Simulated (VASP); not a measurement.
Here is a VASP 6.6.1 calculation.

Contents of INCAR:

```
ALGO = Normal
DIPOL = 0.5 0.5 0.500
EDIFF = 1E-7
ENCUT = 520
GGA = PE
GGA_COMPAT = F
IDIPOL = 3
ISIF = 2
ISMEAR = 0
KPAR = 4
LASPH = T
LCHARG = F
LDIPOL = T
LMAXMIX = 4
LORBIT = 11
LORBMOM = T
LREAL = F
LSORBIT = T
LVACPOTAV = T
LVHAR = T
LWAVE = F
MAGMOM = 0 0 3 0 0 3 0 0 0 0 0 0 0 0 0 0 0 0
NBANDS = 66
NELM = 120
PREC = Accurate
SIGMA = 0.05
```

KPOINTS

```
k-points
0
Gamma
  10 10 1
```

The input POSCAR:

```
CrClO                                   
1.0
    3.1900756200      0.0000000000      0.0000000000
    0.0000000000      3.8665605400      0.0000000000
    0.0000000000      0.0000000000     23.0669588340
  Cr              Cl              O             
     2     2     2
Direct
     0.5000000000000000    0.5000000000000000    0.4627030077750362
     0.0000000000000000    0.0000000000000000    0.5372969922249640
     0.0000000000000000    0.5000000000000000    0.3889173590621189
     0.5000000000000000    0.0000000000000000    0.6110826409378812
     0.5000000000000000    0.0000000000000000    0.4822262927312912
     0.0000000000000000    0.5000000000000000    0.5177737072687086
```

Potentials or basis: VASP PAW PBE potentials, release 64 (Cr_pv, Cl, O).

Launch:

```sh
$ cat potpaw_PBE.64/Cr_pv/POTCAR potpaw_PBE.64/Cl/POTCAR potpaw_PBE.64/O/POTCAR > POTCAR
$ mpirun -np 4 vasp_ncl > vasp.out
```

Task: Estimate the work function of the upper face.

Result: 5.39 eV.

Task: Estimate the work function of the lower face.

Result: 5.39 eV.

Task: Estimate the net moment.

Result: 6.00 μB per cell.

Moments on the atoms (μB; x, y, z):
```
Cr   0.00  0.00  2.85
Cr   0.00  0.00  2.85
Cl   0.00  0.00  0.00
Cl   0.00  0.00  0.00
O    0.00  0.00 -0.01
O    0.00  0.00 -0.01
```

Caveat: only a ferromagnetic start was run, and an antiferromagnetic order may lie lower in energy.

Time and hardware: the PBE single point with spin-orbit coupling behind this (6 atoms in its input) took 39 min of wall time on 4 MPI ranks of Intel Xeon 6975P-C (Granite Rapids). The host was shared with other jobs, which can slow a run.
